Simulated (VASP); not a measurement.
# KSr3 (Fm-3m) in VASP: single point with PBEsol

Aim: the single point of KSr3 with PBEsol.

All numbers are computed with VASP 6.6.1; they aren't measurements. Logs are shortened: lines on timing, memory, paths and dates and some standing lists are left out, and cuts for length are marked.

## Step 1: The cell of the first run

The structure is cubic, space group Fm-3m (No. 225). The conventional cell has a = 9.625 Å, b = 9.625 Å, c = 9.625 Å, α = 90.00°, β = 90.00°, γ = 90.00°. Within 5.5 Å of K (site symmetry m-3m) lie 14 Sr at 4.17 to 4.81 Å. Sr (site symmetry -43m) has 4 K at 4.17 Å and 10 Sr at 4.17 to 4.81 Å within 5.5 Å. Within 5.5 Å of Sr (site symmetry m-3m) lie 8 Sr at 4.17 Å and 6 K at 4.81 Å.

## Step 2: Single point, PBEsol

INCAR

```
ALGO = Normal ; EDIFF = 1E-6
ENCUT = 520 ; GGA = PS
ISIF = 2 ; ISMEAR = 1
LASPH = T ; LCHARG = F
LREAL = F ; LWAVE = F
NBANDS = 28 ; NELM = 100
PREC = Accurate ; SIGMA = 0.05
```

KPOINTS

```
k-points
0
Gamma
  7 7 7
```

POSCAR

```
KSr3
1.0
    0.0000000000      4.8124311710      4.8124311710
    4.8124311710      0.0000000000      4.8124311710
    4.8124311710      4.8124311710      0.0000000000
K Sr
1 3
Direct
    0.0000000000      0.0000000000      0.0000000000
    0.2500000000      0.2500000000      0.2500000000
    0.7500000000      0.7500000000      0.7500000000
    0.5000000000      0.5000000000      0.5000000000
```

Potentials or basis: VASP PAW PBE potentials, release 64 (K_sv, Sr_sv).

Launch:

```sh
> cat potpaw_PBE.64/K_sv/POTCAR potpaw_PBE.64/Sr_sv/POTCAR > POTCAR
> mpirun -np 1 vasp_std > vasp.out
```

OUTCAR:

```text
EDIFF = 1E-6
   ENCUT = 520
   GGA = PS
   ISIF = 2
   ISMEAR = 1
   LASPH = T
   LREAL = F
   NELM = 100
   PREC = Accurate

 ion  position               nearest neighbor table
   1  0.000  0.000  0.000-   3 4.17   3 4.17   3 4.17   2 4.17   3 4.17   2 4.17   2 4.17   2 4.17

   2  0.250  0.250  0.250-   1 4.17   1 4.17   1 4.17   1 4.17   4 4.17   4 4.17   4 4.17   4 4.17
                             3 4.81   3 4.81   3 4.81   3 4.81   3 4.81   3 4.81
   3  0.750  0.750  0.750-   4 4.17   4 4.17   4 4.17   1 4.17   4 4.17   1 4.17   1 4.17   1 4.17
                             2 4.81   2 4.81   2 4.81   2 4.81   2 4.81   2 4.81
   4  0.500  0.500  0.500-   2 4.17   2 4.17   2 4.17   2 4.17   3 4.17   3 4.17   3 4.17   3 4.17

  LATTYP: Found a face centered cubic cell.
 ALAT       =     9.6248623420

  Lattice vectors:

 A1 = (   0.0000000000,   4.8124311710,   4.8124311710)
 A2 = (   4.8124311710,   0.0000000000,   4.8124311710)
 A3 = (   4.8124311710,   4.8124311710,   0.0000000000)

Analysis of symmetry for initial positions (statically):
=====================================================================
 Subroutine PRICEL returns:
 Original cell was already a primitive cell.

 Routine SETGRP: Setting up the symmetry group for a
 face centered cubic supercell.

 Subroutine GETGRP returns: Found 48 space group operations
 (whereof 48 operations were pure point group operations)
 out of a pool of 48 trial point group operations.

The static configuration has the point symmetry O_h .

Analysis of symmetry for dynamics (positions and initial velocities):
=====================================================================
 Subroutine PRICEL returns:
 Original cell was already a primitive cell.

 Routine SETGRP: Setting up the symmetry group for a
 face centered cubic supercell.

 Subroutine GETGRP returns: Found 48 space group operations
 (whereof 48 operations were pure point group operations)
 out of a pool of 48 trial point group operations.

The dynamic configuration has the point symmetry O_h .

 Subroutine INISYM returns: Found 48 space group operations
 (whereof 48 operations are pure point group operations),
 and found     1 'primitive' translations

----------------------------------------------------------------------------------------

                                     Primitive cell

  volume of cell :     222.9069

  direct lattice vectors                    reciprocal lattice vectors
     0.000000000  4.812431171  4.812431171    -0.103897590  0.103897590  0.103897590
     4.812431171  0.000000000  4.812431171     0.103897590 -0.103897590  0.103897590
     4.812431171  4.812431171  0.000000000     0.103897590  0.103897590 -0.103897590

  length of vectors
     6.805805430  6.805805430  6.805805430     0.179955904  0.179955904  0.179955904

  position of ions in fractional coordinates (direct lattice)
     0.000000000  0.000000000  0.000000000
     0.250000000  0.250000000  0.250000000
     0.750000000  0.750000000  0.750000000
     0.500000000  0.500000000  0.500000000

  ion indices of the primitive-cell ions
   primitive index   ion index
                 1           1
                 2           2
                 3           3
                 4           4

----------------------------------------------------------------------------------------

 KPOINTS: k-points

Automatic generation of k-mesh.
 Grid dimensions read from file:
 generate k-points for:    7    7    7

 Generating k-lattice:

  Cartesian coordinates                     Fractional coordinates (reciprocal lattice)
    -0.014842513  0.014842513  0.014842513     0.142857143  0.000000000  0.000000000
     0.014842513 -0.014842513  0.014842513     0.000000000  0.142857143  0.000000000
     0.014842513  0.014842513 -0.014842513     0.000000000  0.000000000  0.142857143

  Length of vectors
     0.025707986  0.025707986  0.025707986

  Shift w.r.t. Gamma in fractional coordinates (k-lattice)
     0.000000000  0.000000000  0.000000000

 Subroutine IBZKPT returns following result:
 ===========================================

 Found     20 irreducible k-points:

 Following reciprocal coordinates:
            Coordinates               Weight
  0.000000  0.000000  0.000000      1.000000
  0.142857  0.000000  0.000000      8.000000
  0.285714  0.000000  0.000000      8.000000
  0.428571  0.000000  0.000000      8.000000
  0.142857  0.142857  0.000000      6.000000
  0.285714  0.142857  0.000000     24.000000
[... 12 lines left out ...]
 -0.428571  0.428571  0.142857     24.000000
 -0.285714  0.428571  0.142857     24.000000
   k-points           NKPTS =     20   k-points in BZ     NKDIM =     20   number of bands    NBANDS=     28
   number of dos      NEDOS =    301   number of ions     NIONS =      4
   total plane-waves  NPLWV = 157464
   dimension x,y,z NGX =    54 NGY =   54 NGZ =   54
   dimension x,y,z NGXF=   108 NGYF=  108 NGZF=  108
   ions per type =               1   3
   NGX,Y,Z   is equivalent  to a cutoff of  13.19, 13.19, 13.19 a.u.
   NGXF,Y,Z  is equivalent  to a cutoff of  26.38, 26.38, 26.38 a.u.
 SYSTEM =  unknown system
   PREC   = accura    normal or accurate (medium, high low for compatibility)
   ISTART =      0    job   : 0-new  1-cont  2-samecut
   ICHARG =      2    charge: 1-file 2-atom 10-const
   ISPIN  =      1    spin polarized calculation?
   LNONCOLLINEAR =      F non collinear calculations
   LSORBIT =      F    spin-orbit coupling
   LASPH  =      T    aspherical Exc in radial PAW
   ENCUT  =  520.0 eV  38.22 Ry    6.18 a.u.  12.65 12.65 12.65*2*pi/ulx,y,z
   NELM   =    100;   NELMIN=  2; NELMDL= -5     # of ELM steps
   EDIFF  = 0.1E-05   stopping-criterion for ELM
   LREAL  =      F    real-space projection
   EDIFFG = 0.1E-04   stopping-criterion for IOM
   NSW    =      0    number of steps for IOM
   IBRION =     -1    ionic relax: 0-MD 1-quasi-New 2-CG
   NFREE  =      0    steps in history (QN), initial steepest desc. (CG)
   ISIF   =      2    stress and relaxation
   ISYM   =      2    0-nonsym 1-usesym 2-fastsym
   POTIM  = 0.5000    time-step for ionic-motion
   TEBEG  =    0.0;   TEEND  =   0.0 temperature during run
   PSTRESS=    0.0 pullay stress
   NELECT =      39.0000    total number of electrons
   NUPDOWN=      -1.0000    fix difference up-down
   EMIN   =  10.00;   EMAX   =-10.00  energy-range for DOS
   EFERMI =   0.00;   METHOD = LEGACY
   ISMEAR =     1;   SIGMA  =   0.05  broadening in eV -4-tet -1-fermi 0-gaus
   EFERMI_NEDOS =   21; number of points for ismear=-14 and -15
   IALGO  =     38    algorithm
   IMIX   =      4    mixing-type and parameters
     AMIX     =   0.40;   BMIX     =  1.00
     AMIX_MAG =   1.60;   BMIX_MAG =  1.00
  volume/ion in A,a.u.               =      55.73       376.06
  Fermi-wavevector in a.u.,A,eV,Ry     =   0.915634  1.730297 11.406925  0.838385
  Thomas-Fermi vector in A             =   2.040398
   LORBIT       =      0    0 simple, 1 ext, 2 COOP (PROOUT), +10 PAW based schemes
   GGA     = PS    functional components
   LHFCALC =     F    Hartree Fock is set to
   AEXX    =    0.0000 exact exchange contribution
   IVDW    =     0    specifies the selected vdW correction
   LEPSILON=     F    determine dielectric tensor
   LRPA    =     F    only Hartree local field effects (RPA)
 non-spin polarized calculation
 Methfessel and Paxton  Order N= 1 SIGMA  =   0.05
  energy-cutoff  :      520.00
  volume of cell :      222.91
 maximum number of plane-waves:      6030
 NGX is ok and might be reduce to    54
   NGX = 25   NGY = 25   NGZ = 25

 number of electron      39.0000000 magnetization

 Free energy of the ion-electron system (eV)
  ---------------------------------------------------
  ext. energy  EPLUGINS =         0.00000000
  ---------------------------------------------------
  free energy    TOTEN  =        -6.21387913 eV

  energy without entropy =       -6.21346877  energy(sigma->0) =       -6.21374234

 E-fermi :   1.1702     XC(G=0):  -7.1745

 val. band max:        1.1601502235   @ k =   0.4286   0.1429   0.0000
 cond. band min:       1.2067894017   @ k =   0.2857   0.1429   0.0000
 fundamental gap:      0.0466391781
 Fermi energy:         1.1701539241

 k-point     1 :       0.0000    0.0000    0.0000
  band No.  band energies     occupation
      1     -35.6212      2.00000
      2     -35.6183      2.00000
      3     -35.4686      2.00000
      4     -29.9213      2.00000
      5     -17.6183      2.00000
      6     -17.6183      2.00000
[... 20 lines left out ...]
     27       3.9489      0.00000
     28       3.9523      0.00000

 k-point     2 :       0.1429    0.0000    0.0000
  band No.  band energies     occupation
      1     -35.6210      2.00000
      2     -35.6184      2.00000
      3     -35.4687      2.00000
      4     -29.9213      2.00000
      5     -17.6246      2.00000
      6     -17.6207      2.00000
[... 20 lines left out ...]
     27       3.8184      0.00000
     28       3.8660      0.00000

 k-point     3 :       0.2857    0.0000    0.0000
  band No.  band energies     occupation
      1     -35.6205      2.00000
      2     -35.6187      2.00000
      3     -35.4688      2.00000
      4     -29.9213      2.00000
      5     -17.6266      2.00000
      6     -17.6246      2.00000
[... 20 lines left out ...]
     27       3.4492      0.00000
     28       3.4492      0.00000

 k-point     4 :       0.4286    0.0000    0.0000
  band No.  band energies     occupation
      1     -35.6199      2.00000
      2     -35.6192      2.00000
      3     -35.4690      2.00000
      4     -29.9213      2.00000
      5     -17.6270      2.00000
      6     -17.6270      2.00000
[... 20 lines left out ...]
     27       3.0421      0.00000
     28       3.0421      0.00000

 k-point     5 :       0.1429    0.1429    0.0000
  band No.  band energies     occupation
      1     -35.6210      2.00000
      2     -35.6184      2.00000
      3     -35.4687      2.00000
      4     -29.9213      2.00000
      5     -17.6272      2.00000
      6     -17.6272      2.00000
[... 20 lines left out ...]
     27       3.8056      0.00000
     28       3.9257      0.00000

 k-point     6 :       0.2857    0.1429    0.0000
  band No.  band energies     occupation
      1     -35.6206      2.00000
      2     -35.6187      2.00000
      3     -35.4688      2.00000
      4     -29.9213      2.00000
      5     -17.6319      2.00000
      6     -17.6314      2.00000
[... 339 lines left out ...]
      5     -17.6379      2.00000
      6     -17.6316      2.00000
[... 20 lines left out ...]
     27       3.3810      0.00000
     28       3.7613      0.00000

 k-point    18 :      -0.4286    0.2857    0.1429
  band No.  band energies     occupation
      1     -35.6197      2.00000
      2     -35.6193      2.00000
      3     -35.4691      2.00000
      4     -29.9213      2.00000
      5     -17.6405      2.00000
      6     -17.6280      2.00000
[... 20 lines left out ...]
     27       3.0490      0.00000
     28       3.2846      0.00000

 k-point    19 :      -0.4286    0.4286    0.1429
  band No.  band energies     occupation
      1     -35.6198      2.00000
      2     -35.6192      2.00000
      3     -35.4691      2.00000
      4     -29.9213      2.00000
      5     -17.6460      2.00000
      6     -17.6370      2.00000
[... 20 lines left out ...]
     27       3.1944      0.00000
     28       3.7309      0.00000

 k-point    20 :      -0.2857    0.4286    0.1429
  band No.  band energies     occupation
      1     -35.6195      2.00000
      2     -35.6194      2.00000
      3     -35.4691      2.00000
      4     -29.9213      2.00000
      5     -17.6457      2.00000
      6     -17.6297      2.00000
[... 20 lines left out ...]
     27       2.9743      0.00000
     28       3.5095      0.00000

------------------------ aborting loop because EDIFF is reached ----------------------------------------

  FORCE on cell =-STRESS in cart. coord.  units (eV):
  Direction    XX          YY          ZZ          XY          YZ          ZX
  --------------------------------------------------------------------------------------
  -------------------------------------------------------------------------------------
  Total        0.0443339      0.0443339      0.0443339      0.0000000      0.0000000      0.0000000
  in kB        0.3186569      0.3186569      0.3186569      0.0000000      0.0000000      0.0000000
  external PRESSURE =       0.3186569 kB  Pullay stress =       0.0000000 kB

 VOLUME and BASIS-vectors are now :
 -----------------------------------------------------------------------------
  energy-cutoff  :      520.00
  volume of cell :      222.91
      direct lattice vectors                 reciprocal lattice vectors
     0.000000000  4.812431171  4.812431171    -0.103897590  0.103897590  0.103897590
     4.812431171  0.000000000  4.812431171     0.103897590 -0.103897590  0.103897590
     4.812431171  4.812431171  0.000000000     0.103897590  0.103897590 -0.103897590

 POSITION                                       TOTAL-FORCE (eV/Angst)
 -----------------------------------------------------------------------------------
      0.00000      0.00000      0.00000        -0.000000      0.000000     -0.000000
      2.40622      2.40622      2.40622         0.000000     -0.000000      0.000000
      7.21865      7.21865      7.21865         0.000000      0.000000      0.000000
      4.81243      4.81243      4.81243        -0.000000      0.000000     -0.000000
 -----------------------------------------------------------------------------------
    total drift:                                0.000000      0.000000     -0.000000

  FREE ENERGIE OF THE ION-ELECTRON SYSTEM (eV)
  ---------------------------------------------------
  free  energy   TOTEN  =        -6.2138791281 eV

  energy  without entropy=       -6.2134687698  energy(sigma->0) =       -6.21374234
```

Wall time 97 s (1 thread of Intel Xeon 6975P-C (Granite Rapids), shared host); peak memory 0.43 GiB.

Results:

```yaml
Free_energy: -6.2139 eV
Pressure: 0.0 GPa
```

Caveat: the PAW data sets were made with another functional, which shifts forces and pressure a little.
